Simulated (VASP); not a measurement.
# C8S8O7 (a cell with a defect) in VASP: single point with PBE+D3(BJ)

Aim: the single point of C8S8O7 (a cell with a defect) with PBE+D3(BJ).

All numbers are computed with VASP 6.6.1; they aren't measurements. Logs are shortened: lines on timing, memory, paths and dates and some standing lists are left out, and cuts for length are marked.

## Step 1: The cell of the first run

The cell holds a defect, 23 atoms: a = 8.178 Å, b = 8.178 Å, c = 8.178 Å, α = 98.76°, β = 98.76°, γ = 98.76°.

## Step 2: Single point, PBE+D3(BJ)

Contents of INCAR:

```
PREC = Accurate
ENCUT = 520
EDIFF = 1E-6
ISMEAR = 0
SIGMA = 0.05
LREAL = False
LASPH = True
NELM = 120
ALGO = Normal
ISIF = 2
LWAVE = False
LCHARG = True
GGA = PE
IVDW = 12
LELF = True
LVHAR = True
NELECT = 120.0
NBANDS = 78
GGA_COMPAT = False
```

Contents of KPOINTS:

```
Automatic mesh
0
Gamma
  3 3 3
```

Contents of POSCAR:

```
C8S8O7
1.0
    6.2079678823     -3.5841719280     -3.9372040566
   -6.2079678823     -3.5841719280     -3.9372040566
    0.0000000000      7.1683438559     -3.9372040566
C S O
8 8 7
Direct
    0.1235240165      0.2607296232      0.3228557607
    0.0882310192      0.0998248292      0.5110653962
    0.8252523114      0.0966369117      0.0738524107
    0.5805145199      0.0623333596      0.5878772570
    0.1501224903      0.7390994421      0.0168629310
   -0.0247683140      0.5602624189      0.4890616311
    0.5430801173      0.4307715465      0.1114951810
    0.5235142160      0.5945986689      0.7597651457
    0.2602401092      0.4261309482      0.3525108347
    0.1454979458      0.0803999930      0.6888514489
    0.9839439710      0.2486697095      0.0877476534
    0.7227282770      0.2006611430      0.7046361809
    0.2750108926      0.9100718457      0.0378769892
    0.1231628109      0.7135655111      0.5069546378
    0.5887268482      0.6163656832      0.2099055028
    0.6935243787      0.7009511246      0.7400343873
    0.0521368496      0.1226993925      0.3558258647
    0.7203795978     -0.0108886829      0.0819933352
    0.4719061630     -0.0363472719      0.5004779378
    0.0551689813      0.6135608843      0.0009351967
   -0.1276232697      0.4417659519      0.4745261181
    0.5067973395      0.2914529587      0.0395134938
    0.3966201526      0.5143755943      0.7730660657
```

Potentials or basis: VASP PAW PBE potentials, release 64 (C, S, O).

Started as:

```sh
cat potpaw_PBE.64/C/POTCAR potpaw_PBE.64/S/POTCAR potpaw_PBE.64/O/POTCAR > POTCAR
mpirun -np 1 vasp_std > vasp.out
```

OUTCAR:

```text
PREC = Accurate
   ENCUT = 520
   EDIFF = 1E-6
   ISMEAR = 0
   LREAL = False
   LASPH = True
   NELM = 120
   ISIF = 2
   GGA = PE
   IVDW = 12
   NELECT = 120.0
 IVDW          = 12

 ion  position               nearest neighbor table
   1  0.124  0.261  0.323-  17 1.28   9 1.58  11 2.06
   2  0.088  0.100  0.511-  17 1.31  10 1.50
   3  0.825  0.097  0.074-  18 1.15  11 1.63
   4  0.581  0.062  0.588-  19 1.17  12 1.57
   5  0.150  0.739  0.017-  20 1.17  13 1.57
   6  0.975  0.560  0.489-  21 1.16  14 1.58
   7  0.543  0.431  0.111-  22 1.17  15 1.57
   8  0.524  0.595  0.760-  23 1.17  16 1.57
   9  0.260  0.426  0.353-   1 1.58
  10  0.145  0.080  0.689-   2 1.50
  11  0.984  0.249  0.088-   3 1.63   1 2.06
  12  0.723  0.201  0.705-   4 1.57
  13  0.275  0.910  0.038-   5 1.57
  14  0.123  0.714  0.507-   6 1.58
  15  0.589  0.616  0.210-   7 1.57
  16  0.694  0.701  0.740-   8 1.57
  17  0.052  0.123  0.356-   1 1.28   2 1.31
  18  0.720  0.989  0.082-   3 1.15
  19  0.472  0.964  0.500-   4 1.17
  20  0.055  0.614  0.001-   5 1.17
  21  0.872  0.442  0.475-   6 1.16
  22  0.507  0.291  0.040-   7 1.17
  23  0.397  0.514  0.773-   8 1.17

  LATTYP: Found a trigonal (rhomboedric) cell.
 ALAT       =     8.1784307431
 COS(alpha) =    -0.1523620772

  Lattice vectors:

 A1 = (   6.2079678823,  -3.5841719280,  -3.9372040566)
 A2 = (  -6.2079678823,  -3.5841719280,  -3.9372040566)
 A3 = (   0.0000000000,   7.1683438559,  -3.9372040566)

Analysis of symmetry for initial positions (statically):
=====================================================================
 Subroutine PRICEL returns:
 Original cell was already a primitive cell.

 Routine SETGRP: Setting up the symmetry group for a
 trigonal (rhombohedral) supercell.

 Subroutine GETGRP returns: Found  1 space group operations
 (whereof  1 operations were pure point group operations)
 out of a pool of 12 trial point group operations.

The static configuration has the point symmetry C_1 .

Analysis of symmetry for dynamics (positions and initial velocities):
=====================================================================
 Subroutine PRICEL returns:
 Original cell was already a primitive cell.

 Routine SETGRP: Setting up the symmetry group for a
 trigonal (rhombohedral) supercell.

 Subroutine GETGRP returns: Found  1 space group operations
 (whereof  1 operations were pure point group operations)
 out of a pool of 12 trial point group operations.

The dynamic configuration has the point symmetry C_1 .

 Subroutine INISYM returns: Found  1 space group operations
 (whereof  1 operations are pure point group operations),
 and found     1 'primitive' translations

----------------------------------------------------------------------------------------

                                     Primitive cell

  volume of cell :     525.6268

  direct lattice vectors                    reciprocal lattice vectors
     6.207967882 -3.584171928 -3.937204057     0.080541654 -0.046500746 -0.084662448
    -6.207967882 -3.584171928 -3.937204057    -0.080541654 -0.046500746 -0.084662448
     0.000000000  7.168343856 -3.937204057     0.000000000  0.093001491 -0.084662448

  length of vectors
     8.178430743  8.178430743  8.178430743     0.125765685  0.125765685  0.125765685

  position of ions in fractional coordinates (direct lattice)
     0.123524016  0.260729623  0.322855761
     0.088231019  0.099824829  0.511065396
     0.825252311  0.096636912  0.073852411
     0.580514520  0.062333360  0.587877257
     0.150122490  0.739099442  0.016862931
     0.975231686  0.560262419  0.489061631
[... 15 lines left out ...]
     0.506797339  0.291452959  0.039513494
     0.396620153  0.514375594  0.773066066

  ion indices of the primitive-cell ions
   primitive index   ion index
                 1           1
                 2           2
                 3           3
                 4           4
                 5           5
                 6           6
[... 15 lines left out ...]
                22          22
                23          23

----------------------------------------------------------------------------------------

 KPOINTS: Automatic mesh

Automatic generation of k-mesh.
 Grid dimensions read from file:
 generate k-points for:    3    3    3

 Generating k-lattice:

  Cartesian coordinates                     Fractional coordinates (reciprocal lattice)
     0.026847218 -0.015500249 -0.028220816     0.333333333 -0.000000000 -0.000000000
    -0.026847218 -0.015500249 -0.028220816    -0.000000000  0.333333333 -0.000000000
     0.000000000  0.031000497 -0.028220816    -0.000000000 -0.000000000  0.333333333

  Length of vectors
     0.041921895  0.041921895  0.041921895

  Shift w.r.t. Gamma in fractional coordinates (k-lattice)
     0.000000000  0.000000000  0.000000000

 Subroutine IBZKPT returns following result:
 ===========================================

 Found     14 irreducible k-points:

 Following reciprocal coordinates:
            Coordinates               Weight
  0.000000  0.000000  0.000000      1.000000
  0.333333  0.000000  0.000000      2.000000
  0.000000  0.333333  0.000000      2.000000
  0.000000  0.000000  0.333333      2.000000
  0.333333  0.333333  0.000000      2.000000
 -0.333333 -0.000000 -0.333333      2.000000
  0.000000  0.333333  0.333333      2.000000
 -0.333333  0.333333  0.000000      2.000000
  0.333333  0.000000 -0.333333      2.000000
 -0.000000 -0.333333  0.333333      2.000000
  0.333333  0.333333  0.333333      2.000000
 -0.333333  0.333333  0.333333      2.000000
  0.333333 -0.333333  0.333333      2.000000
  0.333333  0.333333 -0.333333      2.000000
   k-points           NKPTS =     14   k-points in BZ     NKDIM =     14   number of bands    NBANDS=     78
   number of dos      NEDOS =    301   number of ions     NIONS =     23
   total plane-waves  NPLWV = 262144
   dimension x,y,z NGX =    64 NGY =   64 NGZ =   64
   dimension x,y,z NGXF=   128 NGYF=  128 NGZF=  128
   ions per type =               8   8   7
   NGX,Y,Z   is equivalent  to a cutoff of  13.01, 13.01, 13.01 a.u.
   NGXF,Y,Z  is equivalent  to a cutoff of  26.02, 26.02, 26.02 a.u.
 SYSTEM =  unknown system
   PREC   = accura    normal or accurate (medium, high low for compatibility)
   ISTART =      0    job   : 0-new  1-cont  2-samecut
   ICHARG =      2    charge: 1-file 2-atom 10-const
   ISPIN  =      1    spin polarized calculation?
   LNONCOLLINEAR =      F non collinear calculations
   LSORBIT =      F    spin-orbit coupling
   LASPH  =      T    aspherical Exc in radial PAW
   ENCUT  =  520.0 eV  38.22 Ry    6.18 a.u.  15.21 15.21 15.21*2*pi/ulx,y,z
   NELM   =    120;   NELMIN=  2; NELMDL= -5     # of ELM steps
   EDIFF  = 0.1E-05   stopping-criterion for ELM
   LREAL  =      F    real-space projection
   EDIFFG = 0.1E-04   stopping-criterion for IOM
   NSW    =      0    number of steps for IOM
   IBRION =     -1    ionic relax: 0-MD 1-quasi-New 2-CG
   NFREE  =      0    steps in history (QN), initial steepest desc. (CG)
   ISIF   =      2    stress and relaxation
   ISYM   =      2    0-nonsym 1-usesym 2-fastsym
   POTIM  = 0.5000    time-step for ionic-motion
   TEBEG  =    0.0;   TEEND  =   0.0 temperature during run
   PSTRESS=    0.0 pullay stress
   NELECT =     120.0000    total number of electrons
   NUPDOWN=      -1.0000    fix difference up-down
   EMIN   =  10.00;   EMAX   =-10.00  energy-range for DOS
   EFERMI =   0.00;   METHOD = LEGACY
   ISMEAR =     0;   SIGMA  =   0.05  broadening in eV -4-tet -1-fermi 0-gaus
   EFERMI_NEDOS =   21; number of points for ismear=-14 and -15
   IALGO  =     38    algorithm
   IMIX   =      4    mixing-type and parameters
     AMIX     =   0.40;   BMIX     =  1.00
     AMIX_MAG =   1.60;   BMIX_MAG =  1.00
  volume/ion in A,a.u.               =      22.85       154.22
  Fermi-wavevector in a.u.,A,eV,Ry     =   1.000559  1.890783 13.621045  1.001119
  Thomas-Fermi vector in A             =   2.132923
   LORBIT       =      0    0 simple, 1 ext, 2 COOP (PROOUT), +10 PAW based schemes
   GGA     = PE    functional components
   LHFCALC =     F    Hartree Fock is set to
   AEXX    =    0.0000 exact exchange contribution
   IVDW    =    12    specifies the selected vdW correction
   LEPSILON=     F    determine dielectric tensor
   LRPA    =     F    only Hartree local field effects (RPA)
 non-spin polarized calculation
 Gauss-broadening in eV      SIGMA  =   0.05
  energy-cutoff  :      520.00
  volume of cell :      525.63
 maximum number of plane-waves:     14177
 NGX is ok and might be reduce to    64
   NGX = 31   NGY = 31   NGZ = 31

 number of electron     120.0000001 magnetization

 Free energy of the ion-electron system (eV)
  ---------------------------------------------------
  ext. energy  EPLUGINS =         0.00000000
  ---------------------------------------------------
  free energy    TOTEN  =      -145.46314464 eV

  energy without entropy =     -145.46314464  energy(sigma->0) =     -145.46314464

 E-fermi :  -0.9943     XC(G=0):  -7.0155

 val. band max:       -1.2335371285   @ k =   0.0000   0.0000   0.0000
 cond. band min:      -0.2801573599   @ k =  -0.0000  -0.3333   0.3333
 fundamental gap:      0.9533797686
 Fermi energy:        -0.9943081147

 k-point     1 :       0.0000    0.0000    0.0000
  band No.  band energies     occupation
      1     -27.4719      2.00000
      2     -24.6674      2.00000
      3     -23.6487      2.00000
      4     -23.0254      2.00000
      5     -22.8481      2.00000
      6     -22.6928      2.00000
[... 64 lines left out ...]
     71       3.6314      0.00000
     72       3.6724      0.00000

 k-point     2 :       0.3333    0.0000    0.0000
  band No.  band energies     occupation
      1     -27.4719      2.00000
      2     -24.6674      2.00000
      3     -23.6487      2.00000
      4     -23.0254      2.00000
      5     -22.8481      2.00000
      6     -22.6929      2.00000
[... 64 lines left out ...]
     71       3.6442      0.00000
     72       3.7099      0.00000

 k-point     3 :       0.0000    0.3333    0.0000
  band No.  band energies     occupation
      1     -27.4719      2.00000
      2     -24.6674      2.00000
      3     -23.6487      2.00000
      4     -23.0254      2.00000
      5     -22.8481      2.00000
      6     -22.6929      2.00000
[... 814 lines left out ...]
     71       3.6632      0.00000
     72       3.6892      0.00000

 k-point    14 :       0.3333    0.3333   -0.3333
  band No.  band energies     occupation
      1     -27.4719      2.00000
      2     -24.6675      2.00000
      3     -23.6487      2.00000
      4     -23.0254      2.00000
      5     -22.8481      2.00000
      6     -22.6929      2.00000
[... 64 lines left out ...]
     71       3.6301      0.00000
     72       3.7140      0.00000
 [bands above 72 left out]

------------------------ aborting loop because EDIFF is reached ----------------------------------------

 Edisp (eV)   -2.33513

 E8    (eV) :    -0.7237

  FORCE on cell =-STRESS in cart. coord.  units (eV):
  Direction    XX          YY          ZZ          XY          YZ          ZX
  --------------------------------------------------------------------------------------
  -------------------------------------------------------------------------------------
  Total      -9.29747    -7.61402   -10.11549     1.82935     2.01004     1.98007
  in kB     -28.33987   -23.20849   -30.83329     5.57610     6.12685     6.03551
  external pressure =      -27.46 kB  Pullay stress =        0.00 kB

 VOLUME and BASIS-vectors are now :
 -----------------------------------------------------------------------------
  energy-cutoff  :      520.00
  volume of cell :      525.63
      direct lattice vectors                 reciprocal lattice vectors
     6.207967882 -3.584171928 -3.937204057     0.080541654 -0.046500746 -0.084662448
    -6.207967882 -3.584171928 -3.937204057    -0.080541654 -0.046500746 -0.084662448
     0.000000000  7.168343856 -3.937204057     0.000000000  0.093001491 -0.084662448

 POSITION                                       TOTAL-FORCE (eV/Angst)
 -----------------------------------------------------------------------------------
     -0.85177      0.93711     -2.78403        -2.456575     -6.033113     -1.322843
     -0.07197      2.98947     -2.75258         0.020992     -0.409122     -0.044591
      4.52322     -2.77481     -3.92044        -0.038036     -0.782511     -0.891382
      3.21685      1.91003     -4.84562         0.056652     -0.043766     -1.112894
     -3.65635     -3.06625     -3.56744        -0.295751     -0.559956     -0.616334
      2.57612     -1.99771     -7.97109        -0.257788     -0.511713     -0.976122
[... 15 lines left out ...]
      1.33685     -2.57782     -3.29845         0.365220      0.063411      0.532219
     -0.73102      2.27644     -6.63050        -0.205326      0.530317      0.530851
 -----------------------------------------------------------------------------------
    total drift:                               -0.000495     -0.000423      0.000483

  FREE ENERGIE OF THE ION-ELECTRON SYSTEM (eV)
  ---------------------------------------------------
  free  energy   TOTEN  =      -147.7982785247 eV

  energy  without entropy=     -147.7982785247  energy(sigma->0) =     -147.79827852
```

It took 18 min on 1 thread of Intel Xeon 8259CL, shared host; peak memory 0.84 GiB.

Results:

```yaml
Free_energy: -147.7983 eV
Largest_force: 6.647 eV/Å
Dispersion_energy_per_atom: -0.102 eV
```

Forces on the atoms (eV/Å):
```
C   -2.457 -6.033 -1.323
C    0.021 -0.409 -0.045
C   -0.038 -0.783 -0.891
C    0.057 -0.044 -1.113
C   -0.296 -0.560 -0.616
C   -0.258 -0.512 -0.976
C   -0.447 -0.044 -0.748
C    0.283 -0.846 -0.727
S    0.855  1.351  0.227
S   -0.233 -0.053  0.054
S   -0.260  0.048  0.688
S   -0.043  0.018  0.399
S    0.071  0.063  0.061
S    0.084  0.203  0.319
S    0.138  0.036  0.222
S   -0.118  0.320  0.282
O    2.163  5.193  0.508
O   -0.008  0.571  0.585
O   -0.068  0.065  0.735
O    0.248  0.444  0.554
O    0.143  0.377  0.743
O    0.365  0.063  0.532
O   -0.205  0.530  0.531
```

Caveat: the cell carries a net charge on a neutralising background, which shifts energy and pressure; the cell is charged against a uniform background, so pressure and absolute levels hang on convention.
